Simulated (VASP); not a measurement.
# Sr3Y (Pm-3m) in VASP: single point with PBE

Aim: the single point of Sr3Y with PBE.

Everything below comes from runs of VASP 6.6.1. Logs are shortened: lines on timing, memory, paths and dates and some standing lists are left out, and cuts for length are marked.

### Step 1. The cell of the first run

The structure is cubic, space group Pm-3m (No. 221). The conventional cell has a = 5.819 Å, b = 5.819 Å, c = 5.819 Å, α = 90.00°, β = 90.00°, γ = 90.00°. Sr (site symmetry 4/mmm) has 8 Sr at 4.11 Å and 4 Y at 4.11 Å as nearest neighbours. Around Y (site symmetry m-3m) lie 12 Sr at 4.11 Å.

The cell comes from a database or a generator and needn't be the stable form of this composition.

### Step 2. Single point, PBE (Ca replaced by Sr, lengths x 1.048, strained and moved within the space group)

File INCAR:

```
SYSTEM = Sr3Y
PREC = Accurate
ENCUT = 520
EDIFF = 1E-7
ISMEAR = 0
SIGMA = 0.1
LREAL = .False.
LASPH = .True.
NELM = 100
ALGO = Normal
ISIF = 2
LWAVE = .False.
LCHARG = .False.
GGA = PE
NBANDS = 28
```

File KPOINTS:

```
Automatic mesh
0
Gamma
  8 8 8
  0 0 0
```

File POSCAR:

```
Sr3Y
1.0
    5.8192020573      0.0000000000      0.0000000000
    0.0000000000      5.8192020573      0.0000000000
    0.0000000000      0.0000000000      5.8192020573
Sr Y
3 1
Direct
    0.0000000000      0.5000000000      0.5000000000
    0.5000000000      0.0000000000      0.5000000000
    0.5000000000      0.5000000000      0.0000000000
    0.0000000000      0.0000000000      0.0000000000
```

Potentials or basis: VASP PAW PBE potentials, release 64 (Sr_sv, Y_sv).

On the command line:

```
$ cat potpaw_PBE.64/Sr_sv/POTCAR potpaw_PBE.64/Y_sv/POTCAR > POTCAR
$ mpirun -np 1 vasp_std > vasp.out
```

OUTCAR:

```text
SYSTEM = Sr3Y
   PREC = Accurate
   ENCUT = 520
   EDIFF = 1E-7
   ISMEAR = 0
   LREAL = .False.
   LASPH = .True.
   NELM = 100
   ISIF = 2
   GGA = PE

 ion  position               nearest neighbor table
   1  0.000  0.500  0.500-   2 4.11   3 4.11   4 4.11   3 4.11   4 4.11   2 4.11   4 4.11   4 4.11
                             2 4.11   3 4.11   3 4.11   2 4.11
   2  0.500  0.000  0.500-   1 4.11   3 4.11   4 4.11   3 4.11   4 4.11   1 4.11   3 4.11   3 4.11
                             1 4.11   4 4.11   4 4.11   1 4.11
   3  0.500  0.500  0.000-   1 4.11   2 4.11   4 4.11   1 4.11   2 4.11   2 4.11   4 4.11   2 4.11
                             1 4.11   4 4.11   1 4.11   4 4.11
   4  0.000  0.000  0.000-   1 4.11   2 4.11   3 4.11   1 4.11   2 4.11   1 4.11   3 4.11   1 4.11
                             2 4.11   3 4.11   2 4.11   3 4.11

  LATTYP: Found a simple cubic cell.
 ALAT       =     5.8192020573

  Lattice vectors:

 A1 = (   5.8192020573,   0.0000000000,   0.0000000000)
 A2 = (   0.0000000000,   5.8192020573,   0.0000000000)
 A3 = (   0.0000000000,   0.0000000000,   5.8192020573)

Analysis of symmetry for initial positions (statically):
=====================================================================
 Subroutine PRICEL returns:
 Original cell was already a primitive cell.

 Routine SETGRP: Setting up the symmetry group for a
 simple cubic supercell.

 Subroutine GETGRP returns: Found 48 space group operations
 (whereof 48 operations were pure point group operations)
 out of a pool of 48 trial point group operations.

The static configuration has the point symmetry O_h .

Analysis of symmetry for dynamics (positions and initial velocities):
=====================================================================
 Subroutine PRICEL returns:
 Original cell was already a primitive cell.

 Routine SETGRP: Setting up the symmetry group for a
 simple cubic supercell.

 Subroutine GETGRP returns: Found 48 space group operations
 (whereof 48 operations were pure point group operations)
 out of a pool of 48 trial point group operations.

The dynamic configuration has the point symmetry O_h .

 Subroutine INISYM returns: Found 48 space group operations
 (whereof 48 operations are pure point group operations),
 and found     1 'primitive' translations

----------------------------------------------------------------------------------------

                                     Primitive cell

  volume of cell :     197.0563

  direct lattice vectors                    reciprocal lattice vectors
     5.819202057  0.000000000  0.000000000     0.171844866  0.000000000  0.000000000
     0.000000000  5.819202057  0.000000000     0.000000000  0.171844866  0.000000000
     0.000000000  0.000000000  5.819202057     0.000000000  0.000000000  0.171844866

  length of vectors
     5.819202057  5.819202057  5.819202057     0.171844866  0.171844866  0.171844866

  position of ions in fractional coordinates (direct lattice)
     0.000000000  0.500000000  0.500000000
     0.500000000  0.000000000  0.500000000
     0.500000000  0.500000000  0.000000000
     0.000000000  0.000000000  0.000000000

  ion indices of the primitive-cell ions
   primitive index   ion index
                 1           1
                 2           2
                 3           3
                 4           4

----------------------------------------------------------------------------------------

 KPOINTS: Automatic mesh

Automatic generation of k-mesh.
 Grid dimensions read from file:
 generate k-points for:    8    8    8

 Generating k-lattice:

  Cartesian coordinates                     Fractional coordinates (reciprocal lattice)
     0.021480608  0.000000000  0.000000000     0.125000000  0.000000000  0.000000000
     0.000000000  0.021480608  0.000000000     0.000000000  0.125000000  0.000000000
     0.000000000  0.000000000  0.021480608     0.000000000  0.000000000  0.125000000

  Length of vectors
     0.021480608  0.021480608  0.021480608

  Shift w.r.t. Gamma in fractional coordinates (k-lattice)
     0.000000000  0.000000000  0.000000000

 Subroutine IBZKPT returns following result:
 ===========================================

 Found     35 irreducible k-points:

 Following reciprocal coordinates:
            Coordinates               Weight
  0.000000  0.000000  0.000000      1.000000
  0.125000  0.000000  0.000000      6.000000
  0.250000  0.000000  0.000000      6.000000
  0.375000  0.000000  0.000000      6.000000
  0.500000  0.000000  0.000000      3.000000
  0.125000  0.125000  0.000000     12.000000
[... 16 lines left out ...]
  0.375000  0.375000  0.125000     24.000000
  0.500000  0.375000  0.125000     24.000000
 [... further k-points ...]
   k-points           NKPTS =     35   k-points in BZ     NKDIM =     35   number of bands    NBANDS=     28
   number of dos      NEDOS =    301   number of ions     NIONS =      4
   total plane-waves  NPLWV = 110592
   dimension x,y,z NGX =    48 NGY =   48 NGZ =   48
   dimension x,y,z NGXF=    96 NGYF=   96 NGZF=   96
   ions per type =               3   1
   NGX,Y,Z   is equivalent  to a cutoff of  13.71, 13.71, 13.71 a.u.
   NGXF,Y,Z  is equivalent  to a cutoff of  27.43, 27.43, 27.43 a.u.
 SYSTEM =  Sr3Y
   PREC   = accura    normal or accurate (medium, high low for compatibility)
   ISTART =      0    job   : 0-new  1-cont  2-samecut
   ICHARG =      2    charge: 1-file 2-atom 10-const
   ISPIN  =      1    spin polarized calculation?
   LNONCOLLINEAR =      F non collinear calculations
   LSORBIT =      F    spin-orbit coupling
   LASPH  =      T    aspherical Exc in radial PAW
   ENCUT  =  520.0 eV  38.22 Ry    6.18 a.u.  10.82 10.82 10.82*2*pi/ulx,y,z
   NELM   =    100;   NELMIN=  2; NELMDL= -5     # of ELM steps
   EDIFF  = 0.1E-06   stopping-criterion for ELM
   LREAL  =      F    real-space projection
   EDIFFG = 0.1E-05   stopping-criterion for IOM
   NSW    =      0    number of steps for IOM
   IBRION =     -1    ionic relax: 0-MD 1-quasi-New 2-CG
   NFREE  =      0    steps in history (QN), initial steepest desc. (CG)
   ISIF   =      2    stress and relaxation
   ISYM   =      2    0-nonsym 1-usesym 2-fastsym
   POTIM  = 0.5000    time-step for ionic-motion
   TEBEG  =    0.0;   TEEND  =   0.0 temperature during run
   PSTRESS=    0.0 pullay stress
   NELECT =      41.0000    total number of electrons
   NUPDOWN=      -1.0000    fix difference up-down
   EMIN   =  10.00;   EMAX   =-10.00  energy-range for DOS
   EFERMI =   0.00;   METHOD = LEGACY
   ISMEAR =     0;   SIGMA  =   0.10  broadening in eV -4-tet -1-fermi 0-gaus
   EFERMI_NEDOS =   21; number of points for ismear=-14 and -15
   IALGO  =     38    algorithm
   IMIX   =      4    mixing-type and parameters
     AMIX     =   0.40;   BMIX     =  1.00
     AMIX_MAG =   1.60;   BMIX_MAG =  1.00
  volume/ion in A,a.u.               =      49.26       332.45
  Fermi-wavevector in a.u.,A,eV,Ry     =   0.970077  1.833179 12.803743  0.941049
  Thomas-Fermi vector in A             =   2.100182
   LORBIT       =      0    0 simple, 1 ext, 2 COOP (PROOUT), +10 PAW based schemes
   GGA     = PE    functional components
   LHFCALC =     F    Hartree Fock is set to
   AEXX    =    0.0000 exact exchange contribution
   IVDW    =     0    specifies the selected vdW correction
   LEPSILON=     F    determine dielectric tensor
   LRPA    =     F    only Hartree local field effects (RPA)
 non-spin polarized calculation
 Gauss-broadening in eV      SIGMA  =   0.10
  energy-cutoff  :      520.00
  volume of cell :      197.06
 maximum number of plane-waves:      5400
 NGX is ok and might be reduce to    48
   NGX = 21   NGY = 21   NGZ = 21

 number of electron      40.9999999 magnetization

 Free energy of the ion-electron system (eV)
  ---------------------------------------------------
  ext. energy  EPLUGINS =         0.00000000
  ---------------------------------------------------
  free energy    TOTEN  =       -10.49773179 eV

  energy without entropy =      -10.44256599  energy(sigma->0) =      -10.47014889

 E-fermi :   1.8149     XC(G=0):  -7.7608

 val. band max:        1.8108285094   @ k =   0.3750   0.2500   0.0000
 cond. band min:       1.8168066299   @ k =   0.1250   0.0000   0.0000
 fundamental gap:      0.0059781205
 Fermi energy:         1.8149420014

 k-point     1 :       0.0000    0.0000    0.0000
  band No.  band energies     occupation
      1     -42.2357      2.00000
      2     -34.4627      2.00000
      3     -34.4395      2.00000
      4     -34.4395      2.00000
      5     -22.1518      2.00000
      6     -22.1518      2.00000
[... 20 lines left out ...]
     27       3.8807      0.00000
     28       3.8807      0.00000

 k-point     2 :       0.1250    0.0000    0.0000
  band No.  band energies     occupation
      1     -42.2357      2.00000
      2     -34.4619      2.00000
      3     -34.4402      2.00000
      4     -34.4394      2.00000
      5     -22.1519      2.00000
      6     -22.1518      2.00000
[... 20 lines left out ...]
     27       3.7751      0.00000
     28       3.9303      0.00000

 k-point     3 :       0.2500    0.0000    0.0000
  band No.  band energies     occupation
      1     -42.2356      2.00000
      2     -34.4597      2.00000
      3     -34.4424      2.00000
      4     -34.4394      2.00000
      5     -22.1520      2.00000
      6     -22.1517      2.00000
[... 20 lines left out ...]
     27       3.5101      0.00000
     28       4.0635      0.00000

 k-point     4 :       0.3750    0.0000    0.0000
  band No.  band energies     occupation
      1     -42.2356      2.00000
      2     -34.4568      2.00000
      3     -34.4454      2.00000
      4     -34.4394      2.00000
      5     -22.1521      2.00000
      6     -22.1516      2.00000
[... 578 lines left out ...]
     27       3.0018      0.00000
     28       3.7112      0.00000

 k-point    23 :       0.3750    0.3750    0.1250
  band No.  band energies     occupation
      1     -42.2356      2.00000
      2     -34.4516      2.00000
      3     -34.4460      2.00000
      4     -34.4438      2.00000
      5     -22.1524      2.00000
      6     -22.1523      2.00000
[... 20 lines left out ...]
     27       3.0021      0.00000
     28       3.6497      0.00000

 k-point    24 :       0.5000    0.3750    0.1250
  band No.  band energies     occupation
      1     -42.2356      2.00000
      2     -34.4499      2.00000
      3     -34.4471      2.00000
      4     -34.4444      2.00000
      5     -22.1525      2.00000
      6     -22.1524      2.00000
[... 20 lines left out ...]
     27       3.0490      0.00000
     28       3.4645      0.00000

 [... further k-points ...]

------------------------ aborting loop because EDIFF is reached ----------------------------------------

  FORCE on cell =-STRESS in cart. coord.  units (eV):
  Direction    XX          YY          ZZ          XY          YZ          ZX
  --------------------------------------------------------------------------------------
  -------------------------------------------------------------------------------------
  Total       -0.7139984     -0.7139984     -0.7139984      0.0000000      0.0000000     -0.0000000
  in kB       -5.8052040     -5.8052040     -5.8052040      0.0000000      0.0000000     -0.0000000
  external PRESSURE =      -5.8052040 kB  Pullay stress =       0.0000000 kB

 VOLUME and BASIS-vectors are now :
 -----------------------------------------------------------------------------
  energy-cutoff  :      520.00
  volume of cell :      197.06
      direct lattice vectors                 reciprocal lattice vectors
     5.819202057  0.000000000  0.000000000     0.171844866  0.000000000  0.000000000
     0.000000000  5.819202057  0.000000000     0.000000000  0.171844866  0.000000000
     0.000000000  0.000000000  5.819202057     0.000000000  0.000000000  0.171844866

 POSITION                                       TOTAL-FORCE (eV/Angst)
 -----------------------------------------------------------------------------------
      0.00000      2.90960      2.90960         0.000000      0.000000      0.000000
      2.90960      0.00000      2.90960         0.000000      0.000000      0.000000
      2.90960      2.90960      0.00000         0.000000      0.000000      0.000000
      0.00000      0.00000      0.00000         0.000000      0.000000      0.000000
 -----------------------------------------------------------------------------------
    total drift:                                0.000000     -0.000000     -0.000000

  FREE ENERGIE OF THE ION-ELECTRON SYSTEM (eV)
  ---------------------------------------------------
  free  energy   TOTEN  =       -10.4977317870 eV

  energy  without entropy=      -10.4425659882  energy(sigma->0) =      -10.47014889
```

It took 3.8 min on 1 thread of AMD EPYC 7R43 (Zen 3), shared host; peak memory 0.4 GiB.

What came out:

| Item | Value |
| --- | --- |
| Free energy | -10.4977 eV |
| Pressure | -0.6 GPa |
| Band gap on the k mesh | none (metal or under the smearing width) |
